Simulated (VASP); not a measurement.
# Sc7B16 (a cell with a defect) in VASP: a series of runs

Runs on Sc7B16 (a cell with a defect). Level: PBE. Tasks: single point.

All numbers are computed with VASP 6.6.1; they aren't measurements. Logs are shortened: lines on timing, memory, paths and dates and some standing lists are left out, and cuts for length are marked.

### 1 The crystal as given

The cell holds a defect, 23 atoms: a = 6.311 Å, b = 6.311 Å, c = 7.052 Å, α = 90.00°, β = 90.00°, γ = 60.00°.

### 2 Single point, PBE

The input, INCAR:

```
  PREC = Accurate
  ENCUT = 520
  EDIFF = 1E-7
  ISMEAR = 0
  SIGMA = 0.1
  LREAL = Auto
  LASPH = True
  NELM = 80
  ALGO = Fast
  ISIF = 2
  LWAVE = False
  LCHARG = False
  GGA = PE
  NBANDS = 80
```

The input, KPOINTS:

```
Automatic mesh
0
Gamma
  3 3 2
```

The input, POSCAR:

```
Sc7B16
1.0
    3.1552520000      5.4650580000      0.0000000000
   -3.1552520000      5.4650580000      0.0000000000
    0.0000000000      0.0000000000      7.0517380000
Sc B
7 16
Direct
   -0.0022982892      0.0004948316      0.0008024972
   -0.0052135983      0.5106475754      0.0008013627
   -0.0198469558      0.5397600107      0.5008019300
    0.5019093050      0.0005395254      0.0008023554
    0.2498104799      0.0005083639      0.5008019300
    0.5048338507      0.4903687620      0.0008013627
    0.5194573198      0.4612759130      0.5008020718
    0.1580595571      0.1840213503      0.2181276446
    0.3326254343      0.3310553537      0.2501657038
    0.1580605504      0.1840198081      0.7834756481
    0.3326255928      0.3310551952      0.7514382979
    0.1669882916      0.6699706208      0.2501605987
    0.3415569297      0.8170016803      0.2181248084
    0.1669883831      0.6699707123      0.7514434030
    0.3415557780      0.8170033809      0.7834789097
    0.6676674997      0.1647888073      0.2390241952
    0.8364495590      0.3310544273      0.2501206086
    0.6676684080      0.1647884479      0.7625795229
    0.8364499004      0.3310544518      0.7514828259
    0.6631664411      0.6699712859      0.2501160707
    0.8319455140      0.8362402582      0.2390200827
    0.6631663741      0.6699715358      0.7514880729
    0.8319454471      0.8362405081      0.7625834936
```

Potentials or basis: VASP PAW PBE potentials, release 64 (Sc_sv, B).

On the command line:

```sh
$ cat potpaw_PBE.64/Sc_sv/POTCAR potpaw_PBE.64/B/POTCAR > POTCAR
$ mpirun -np 1 vasp_std > vasp.out
```

OUTCAR:

```text
PREC = Accurate
   ENCUT = 520
   EDIFF = 1E-7
   ISMEAR = 0
   LREAL = Auto
   LASPH = True
   NELM = 80
   ISIF = 2
   GGA = PE

 ion  position               nearest neighbor table
   1  0.998  0.000  0.001-  13 2.43  15 2.43   8 2.43  10 2.43  21 2.46  23 2.46  16 2.46  18 2.46
                            17 2.52  19 2.52  12 2.52  14 2.52   2 3.10   6 3.10   4 3.13   4 3.18
   2  0.995  0.511  0.001-   8 2.35  10 2.35  23 2.45  21 2.45  14 2.53  12 2.53  22 2.53  20 2.53
                            11 2.55   9 2.55  19 2.55  17 2.55   1 3.10   4 3.10   6 3.16   6 3.16
   3  0.980  0.540  0.501-  23 2.46  21 2.46  20 2.48  22 2.48  12 2.48  14 2.48  19 2.62  17 2.62
                             9 2.62  11 2.62   8 2.78  10 2.78   5 2.95   7 3.18   7 3.18
   4  0.502  0.001  0.001-   8 2.43  10 2.43  13 2.43  15 2.43  16 2.46  18 2.46  21 2.46  23 2.46
                            20 2.52  22 2.52   9 2.52  11 2.52   6 3.10   2 3.10   1 3.13   1 3.18
   5  0.250  0.001  0.501-  10 2.23  15 2.23   8 2.23  13 2.23   7 2.95   3 2.95
   6  0.505  0.490  0.001-  13 2.35  15 2.35  18 2.45  16 2.45  11 2.53   9 2.53  19 2.53  17 2.53
                            14 2.55  12 2.55  22 2.55  20 2.55   4 3.10   1 3.10   2 3.16   2 3.16
   7  0.519  0.461  0.501-  18 2.46  16 2.46  19 2.48  17 2.48  11 2.48   9 2.48  20 2.62  22 2.62
                            14 2.62  12 2.62  13 2.78  15 2.78   5 2.95   3 3.18   3 3.18
   8  0.158  0.184  0.218-   9 1.77  17 1.77  13 2.01   5 2.23   2 2.35   4 2.43   1 2.43   3 2.78

   9  0.333  0.331  0.250-   8 1.77  16 1.83  12 1.85   7 2.48   4 2.52   6 2.53   2 2.55   3 2.62

  10  0.158  0.184  0.783-  11 1.77  19 1.77  15 2.01   5 2.23   2 2.35   4 2.43   1 2.43   3 2.78

  11  0.333  0.331  0.751-  10 1.77  18 1.83  14 1.85   7 2.48   4 2.52   6 2.53   2 2.55   3 2.62

  12  0.167  0.670  0.250-  13 1.77  21 1.83   9 1.85   3 2.48   1 2.52   2 2.53   6 2.55   7 2.62

  13  0.342  0.817  0.218-  12 1.77  20 1.77   8 2.01   5 2.23   6 2.35   1 2.43   4 2.43   7 2.78

  14  0.167  0.670  0.751-  15 1.77  23 1.83  11 1.85   3 2.48   1 2.52   2 2.53   6 2.55   7 2.62

  15  0.342  0.817  0.783-  14 1.77  22 1.77  10 2.01   5 2.23   6 2.35   1 2.43   4 2.43   7 2.78

  16  0.668  0.165  0.239-  21 1.80   9 1.83  17 1.83   6 2.45   7 2.46   4 2.46   1 2.46
  17  0.836  0.331  0.250-   8 1.77  16 1.83  20 1.85   7 2.48   1 2.52   6 2.53   2 2.55   3 2.62

  18  0.668  0.165  0.763-  23 1.80  11 1.83  19 1.83   6 2.45   7 2.46   4 2.46   1 2.46
  19  0.836  0.331  0.751-  10 1.77  18 1.83  22 1.85   7 2.48   1 2.52   6 2.53   2 2.55   3 2.62

  20  0.663  0.670  0.250-  13 1.77  21 1.83  17 1.85   3 2.48   4 2.52   2 2.53   6 2.55   7 2.62

  21  0.832  0.836  0.239-  16 1.80  12 1.83  20 1.83   2 2.45   3 2.46   1 2.46   4 2.46
  22  0.663  0.670  0.751-  15 1.77  23 1.83  19 1.85   3 2.48   4 2.52   2 2.53   6 2.55   7 2.62

  23  0.832  0.836  0.763-  18 1.80  14 1.83  22 1.83   2 2.45   3 2.46   1 2.46   4 2.46

  LATTYP: Found a hexagonal cell.
 ALAT       =     6.3105050612
 C/A-ratio  =     1.1174601607

  Lattice vectors:

 A1 = (   3.1552520000,  -5.4650580000,   0.0000000000)
 A2 = (   3.1552520000,   5.4650580000,   0.0000000000)
 A3 = (   0.0000000000,   0.0000000000,   7.0517380000)

Analysis of symmetry for initial positions (statically):
=====================================================================
 Subroutine PRICEL returns:
 Original cell was already a primitive cell.

 Routine SETGRP: Setting up the symmetry group for a
 hexagonal supercell.

 Subroutine GETGRP returns: Found  2 space group operations
 (whereof  1 operations were pure point group operations)
 out of a pool of 24 trial point group operations.

The static configuration has the point symmetry C_1 .
 The point group associated with its full space group is C_1h.

Analysis of symmetry for dynamics (positions and initial velocities):
=====================================================================
 Subroutine PRICEL returns:
 Original cell was already a primitive cell.

 Routine SETGRP: Setting up the symmetry group for a
 hexagonal supercell.

 Subroutine GETGRP returns: Found  2 space group operations
 (whereof  1 operations were pure point group operations)
 out of a pool of 24 trial point group operations.

The dynamic configuration has the point symmetry C_1 .
 The point group associated with its full space group is C_1h.

 Subroutine INISYM returns: Found  2 space group operations
 (whereof  1 operations are pure point group operations),
 and found     1 'primitive' translations

----------------------------------------------------------------------------------------

                                     Primitive cell

  volume of cell :     243.1952

  direct lattice vectors                    reciprocal lattice vectors
     3.155252000  5.465058000  0.000000000     0.158465948  0.091490337  0.000000000
[... 77 lines left out ...]
   ISTART =      0    job   : 0-new  1-cont  2-samecut
   ICHARG =      2    charge: 1-file 2-atom 10-const
   ISPIN  =      1    spin polarized calculation?
   LNONCOLLINEAR =      F non collinear calculations
   LSORBIT =      F    spin-orbit coupling
   LASPH  =      T    aspherical Exc in radial PAW
   ENCUT  =  520.0 eV  38.22 Ry    6.18 a.u.  11.73 11.73 13.11*2*pi/ulx,y,z
   NELM   =     80;   NELMIN=  2; NELMDL= -5     # of ELM steps
   EDIFF  = 0.1E-06   stopping-criterion for ELM
   LREAL  =      T    real-space projection
   EDIFFG = 0.1E-05   stopping-criterion for IOM
   NSW    =      0    number of steps for IOM
   IBRION =     -1    ionic relax: 0-MD 1-quasi-New 2-CG
   NFREE  =      0    steps in history (QN), initial steepest desc. (CG)
   ISIF   =      2    stress and relaxation
   ISYM   =      2    0-nonsym 1-usesym 2-fastsym
   POTIM  = 0.5000    time-step for ionic-motion
   TEBEG  =    0.0;   TEEND  =   0.0 temperature during run
   PSTRESS=    0.0 pullay stress
   NELECT =     125.0000    total number of electrons
   NUPDOWN=      -1.0000    fix difference up-down
   EMIN   =  10.00;   EMAX   =-10.00  energy-range for DOS
   EFERMI =   0.00;   METHOD = LEGACY
   ISMEAR =     0;   SIGMA  =   0.10  broadening in eV -4-tet -1-fermi 0-gaus
   EFERMI_NEDOS =   21; number of points for ismear=-14 and -15
   IALGO  =     68    algorithm
   IMIX   =      4    mixing-type and parameters
     AMIX     =   0.40;   BMIX     =  1.00
     AMIX_MAG =   1.60;   BMIX_MAG =  1.00
  volume/ion in A,a.u.               =      10.57        71.35
  Fermi-wavevector in a.u.,A,eV,Ry     =   1.311374  2.478137 23.397956  1.719701
  Thomas-Fermi vector in A             =   2.441840
   LORBIT       =      0    0 simple, 1 ext, 2 COOP (PROOUT), +10 PAW based schemes
   GGA     = PE    functional components
   LHFCALC =     F    Hartree Fock is set to
   AEXX    =    0.0000 exact exchange contribution
   IVDW    =     0    specifies the selected vdW correction
   LEPSILON=     F    determine dielectric tensor
   LRPA    =     F    only Hartree local field effects (RPA)
 non-spin polarized calculation
 RMM-DIIS sequential band-by-band and
 Gauss-broadening in eV      SIGMA  =   0.10
  energy-cutoff  :      520.00
  volume of cell :      243.20
 maximum number of plane-waves:      6602
   NGX = 23   NGY = 23   NGZ = 27

 number of electron     125.0000000 magnetization

 Free energy of the ion-electron system (eV)
  ---------------------------------------------------
  ext. energy  EPLUGINS =         0.00000000
  ---------------------------------------------------
  free energy    TOTEN  =      -162.86647490 eV

  energy without entropy =     -162.84810159  energy(sigma->0) =     -162.85728824

 E-fermi :   5.3135     XC(G=0): -11.4400

 val. band max:        5.2225434515   @ k =   0.0000   0.3333   0.0000
 cond. band min:       5.3382770763   @ k =   0.0000   0.3333   0.0000
 fundamental gap:      0.1157336248
 Fermi energy:         5.3134940174

 k-point     1 :       0.0000    0.0000    0.0000
  band No.  band energies     occupation
      1     -43.9509      2.00000
      2     -43.4051      2.00000
      3     -43.3775      2.00000
      4     -42.8298      2.00000
      5     -42.7861      2.00000
      6     -42.6815      2.00000
[... 66 lines left out ...]
     73       7.9181      0.00000
     74       7.9244      0.00000
[... 691 lines left out ...]
     73       7.9410      0.00000
     74       8.2281      0.00000
 [bands above 74 left out]

------------------------ aborting loop because EDIFF is reached ----------------------------------------

  FORCE on cell =-STRESS in cart. coord.  units (eV):
  Direction    XX          YY          ZZ          XY          YZ          ZX
  --------------------------------------------------------------------------------------
  -------------------------------------------------------------------------------------
  Total       -6.8306561    -10.0189290     14.5457751     -2.7636158      0.0000000      0.0000000
  in kB      -45.0005701    -66.0050086     95.8280082    -18.2067848      0.0000000      0.0000000
  external PRESSURE =      -5.0591902 kB  Pullay stress =       0.0000000 kB

 VOLUME and BASIS-vectors are now :
 -----------------------------------------------------------------------------
  energy-cutoff  :      520.00
  volume of cell :      243.20
      direct lattice vectors                 reciprocal lattice vectors
     3.155252000  5.465058000  0.000000000     0.158465948  0.091490337  0.000000000
    -3.155252000  5.465058000  0.000000000    -0.158465948  0.091490337  0.000000000
     0.000000000  0.000000000  7.051738000     0.000000000  0.000000000  0.141809012

 POSITION                                       TOTAL-FORCE (eV/Angst)
 -----------------------------------------------------------------------------------
      3.14644      5.45520      0.00566        -0.045316     -0.073822      0.000000
      1.52758      8.22728      0.00565        -0.002501     -0.003822      0.000000
      1.38955      8.30641      3.53152         0.029965     -0.014962      0.000000
      1.58195      2.74591      0.00566         0.045806      0.073506      0.000000
      0.78661      1.36801      3.53152        -0.000683      0.000499      0.000000
      0.04564      5.43884      0.00565         0.002254      0.003914      0.000000
[... 15 lines left out ...]
     -0.02147      7.28568      5.29930         0.014317      0.014662      0.001861
     -0.01355      9.11673      5.37754        -0.021334      0.011563     -0.023854
 -----------------------------------------------------------------------------------
    total drift:                               -0.001075      0.001312      0.033896

  FREE ENERGIE OF THE ION-ELECTRON SYSTEM (eV)
  ---------------------------------------------------
  free  energy   TOTEN  =      -162.8664748953 eV

  energy  without entropy=     -162.8481015903  energy(sigma->0) =     -162.85728824
```

Wall time 5.2 min (1 thread of Intel Xeon 6975P-C (Granite Rapids), shared host); peak memory 0.41 GiB.

What came out:

| Quantity | Value |
| --- | --- |
| Free energy | -162.8665 eV |
| Pressure | -0.5 GPa |
| Largest force | 0.087 eV/Å |
| Band gap on the k mesh | none (metal or under the smearing width) |

Forces in eV/Å, atoms in the order of the input:
```
Sc  -0.045 -0.074  0.000
Sc  -0.003 -0.004  0.000
Sc   0.030 -0.015  0.000
Sc   0.046  0.074  0.000
Sc  -0.001  0.000  0.000
Sc   0.002  0.004  0.000
Sc  -0.030  0.015  0.000
B   -0.019  0.010  0.026
B    0.006  0.019 -0.003
B   -0.019  0.010 -0.026
B    0.006  0.019  0.003
B   -0.006 -0.019 -0.003
B    0.019 -0.010  0.026
B   -0.006 -0.019  0.003
B    0.019 -0.010 -0.026
B    0.021 -0.012  0.024
B   -0.014 -0.015 -0.002
B    0.021 -0.012 -0.024
B   -0.014 -0.015  0.002
B    0.014  0.015 -0.002
B   -0.021  0.012  0.024
B    0.014  0.015  0.002
B   -0.021  0.012 -0.024
```

Caveat: the k mesh is coarse (spacing up to 0.45 Å⁻¹), so the values aren't converged.

### 3 Single point, PBE

The input, INCAR:

```
PREC = Accurate
ENCUT = 520
EDIFF = 1E-6
ISMEAR = 0
SIGMA = 0.1
LREAL = Auto
LASPH = True
NELM = 80
ALGO = Fast
ISIF = 2
LWAVE = False
LCHARG = False
GGA = PE
NBANDS = 80
```

The input, KPOINTS:

```
regular mesh
0
Gamma
  3 3 2
```

The input, POSCAR:

```
Sc7B16
1.0
    3.1552520000      5.4650580000      0.0000000000
   -3.1552520000      5.4650580000      0.0000000000
    0.0000000000      0.0000000000      7.0517380000
Sc B
7 16
Direct
   -0.0002644149      0.0004889322      0.0007893090
   -0.0021405020      0.5055549214      0.0007888835
   -0.0165436212      0.5314858231      0.5007890253
    0.5020265319      0.0005340996      0.0007894508
    0.1189308154      0.0005123817      0.5007891672
    0.5028235581      0.4954615470      0.0007887417
    0.5144909893      0.4695338829      0.5007891672
    0.1642583544      0.1767663886      0.2267428257
    0.3321057772      0.3320734502      0.2476131416
    0.1642588298      0.1767659132      0.7748346578
    0.3321059357      0.3320732917      0.7539650509
    0.1667142742      0.6684995515      0.2515365716
    0.3405069302      0.8242530779      0.2267397059
    0.1667142987      0.6684998930      0.7500414791
    0.3405063208      0.8242540532      0.7748382030
    0.6685516890      0.1637181607      0.2421122282
    0.8347063428      0.3325195128      0.2514979995
    0.6685525304      0.1637180512      0.7594659643
    0.8347065928      0.3325194458      0.7500797676
    0.6636667010      0.6689467864      0.2475704571
    0.8317606467      0.8373025179      0.2421115192
    0.6636665425      0.6689469448      0.7540080190
    0.8317607382      0.8373026093      0.7594663897
```

Potentials or basis: VASP PAW PBE potentials, release 64 (Sc_sv, B).

On the command line:

```sh
$ cat potpaw_PBE.64/Sc_sv/POTCAR potpaw_PBE.64/B/POTCAR > POTCAR
$ mpirun -np 1 vasp_std > vasp.out
```

Wall time 9.6 min (1 thread of Intel Xeon 6975P-C (Granite Rapids), shared host); peak memory 0.42 GiB.

Results (log left out):

* Free energy: -164.3188 eV
* Pressure: -1.8 GPa
* Largest force: 2.612 eV/Å
* Band gap on the k mesh: none (metal or under the smearing width)

Forces in eV/Å, atoms in the order of the input:
```
Sc   0.045  0.084  0.000
Sc   0.119  0.069  0.000
Sc   0.194 -0.027  0.000
Sc   0.095  0.159  0.000
Sc  -1.305 -2.263  0.000
Sc   0.003  0.144  0.000
Sc  -0.123  0.152  0.000
B    0.193  0.076  0.205
B    0.041  0.110 -0.062
B    0.193  0.076 -0.205
B    0.041  0.110  0.062
B    0.071  0.067  0.031
B   -0.030  0.206  0.206
B    0.071  0.067 -0.031
B   -0.030  0.206 -0.206
B    0.071  0.090  0.095
B    0.022  0.095  0.033
B    0.071  0.090 -0.095
B    0.022  0.095 -0.033
B    0.075  0.090 -0.060
B    0.042  0.106  0.095
B    0.075  0.090  0.060
B    0.042  0.106 -0.095
```

Stress tensor (GPa, compression positive):
```
-5.46 -0.68  0.00
-0.68 -6.24  0.00
 0.00  0.00  6.16
```

Levels at points of the mesh, in eV from the Fermi level:
| k point | band 59 | band 60 | band 61 | band 62 | band 63 | band 64 | band 65 | band 66 | band 67 | band 68 |
| --- | --- | --- | --- | --- | --- | --- | --- | --- | --- | --- |
| (0.00, 0.00, 0.00) | -0.95 | -0.66 | -0.65 | -0.21 | 0.41 | 0.56 | 0.60 | 0.66 | 1.16 | 1.91 |
| (0.00, 0.00, 0.50) | -0.61 | -0.51 | -0.48 | -0.33 | -0.27 | 0.09 | 0.63 | 1.17 | 1.97 | 2.13 |

Caveat: the k mesh is coarse (spacing up to 0.45 Å⁻¹), so the values aren't converged.

### 4 Single point, PBE

The input, INCAR:

```
PREC = Accurate ; ENCUT = 520
EDIFF = 1E-6 ; ISMEAR = 0
SIGMA = 0.1 ; LREAL = Auto
LASPH = True ; NELM = 60
ALGO = Fast ; ISIF = 2
LWAVE = False ; LCHARG = True
GGA = PE ; LELF = True
LVHAR = True ; NBANDS = 80
```

The input, KPOINTS:

```
Automatic mesh
0
Gamma
  3 3 2
```

The input, POSCAR:

```
Sc7B16
1.0
    3.1552520000      5.4650580000      0.0000000000
   -3.1552520000      5.4650580000      0.0000000000
    0.0000000000      0.0000000000      7.0517380000
Sc B
7 16
Direct
    0.0001197444      0.0004873854      0.0007885999
    0.0000911457      0.5005278779      0.0007732845
    0.0000944831      0.5005175872      0.5007653432
    0.5000769831      0.0005305127      0.0007613726
    0.0001203823      0.0005140117      0.5007626489
    0.5000969100      0.5004851515      0.0007771134
    0.5000826463      0.5004946577      0.5007781060
    0.1689549373      0.1660867036      0.2457666465
    0.3345190132      0.3316561674      0.2457470768
    0.1689268406      0.1660833276      0.7558129641
    0.3345055191      0.3316692955      0.7557860204
    0.1667533403      0.6671701057      0.2546809028
    0.3345318863      0.8349084014      0.2457489203
    0.1667650738      0.6671774022      0.7468771528
    0.3345182307      0.8349299252      0.7558126805
    0.6656644240      0.1660859435      0.2457598396
    0.8334317698      0.3338409289      0.2546745214
    0.6656771486      0.1660691933      0.7557809153
    0.8334288242      0.3338389340      0.7468785709
    0.6656553391      0.6693647101      0.2457428225
    0.8312302074      0.8349354582      0.2457828127
    0.6656633079      0.6693479582      0.7557894238
    0.8312536757      0.8349370582      0.7558041720
```

On the command line:

```sh
$ cat potpaw_PBE.64/Sc_sv/POTCAR potpaw_PBE.64/B/POTCAR > POTCAR
$ mpirun -np 1 vasp_std > vasp.out
```

It took 8 min on 1 thread of Intel Xeon 6975P-C (Granite Rapids), shared host; peak memory 0.4 GiB.

Results (log left out):

| Item | Value |
| --- | --- |
| Free energy | -165.7726 eV |
| Pressure | -3.7 GPa |
| Largest force | 0.011 eV/Å |
| Band gap on the k mesh | none (metal or under the smearing width) |

Forces in eV/Å, atoms in the order of the input:
```
Sc  -0.002  0.000  0.000
Sc   0.000 -0.001  0.000
Sc   0.000 -0.001  0.002
Sc   0.002  0.000  0.001
Sc   0.000 -0.001  0.002
Sc   0.000  0.002  0.001
Sc   0.001  0.002  0.001
B    0.004  0.002  0.007
B    0.004 -0.003  0.009
B    0.004  0.003 -0.010
B    0.005 -0.003 -0.007
B    0.000  0.001 -0.003
B   -0.002  0.005  0.008
B    0.000  0.000  0.002
B    0.001  0.005 -0.009
B    0.001 -0.005  0.008
B    0.000  0.000 -0.002
B    0.000 -0.004 -0.008
B    0.000  0.000  0.002
B   -0.003  0.002  0.009
B   -0.005 -0.002  0.006
B   -0.004  0.003 -0.008
B   -0.004 -0.004 -0.010
```

Stress tensor (GPa, compression positive):
```
-5.96  0.00  0.00
 0.00 -5.96  0.00
 0.00  0.00  0.92
```

Levels at points of the mesh, in eV from the Fermi level:
```
           k point  band 61  band 62  band 63  band 64  band 65  band 66
(0.00, 0.00, 0.00)    -0.54    -0.24     0.44     0.44     0.79     0.79
(0.00, 0.00, 0.50)    -0.40    -0.40    -0.14    -0.14     0.84     0.84
```

Caveat: the k mesh is coarse (spacing up to 0.45 Å⁻¹), so the values aren't converged.

### 5 The runs side by side

```csv
cell,gap on the mesh (eV),pressure (GPa),largest force (eV/Å)
"Cmmm, 10.57 Å³/atom",none,-0.5,0.09
"Amm2, 10.57 Å³/atom",none,-1.8,2.61
"P6/mmm, 10.57 Å³/atom",none,-3.7,0.01
```

Alike in all rows: task single point; level PBE; potentials or basis VASP PAW PBE potentials, release 64 (Sc_sv, B); no spin polarisation; k mesh 3 × 3 × 2; cutoff (eV) 520; smearing gaussian 0.1 eV; the mesh is coarse, so values aren't converged.

Caveats: all runs use coarse meshes.

Absolute energies hang on the potentials; compare differences alone.
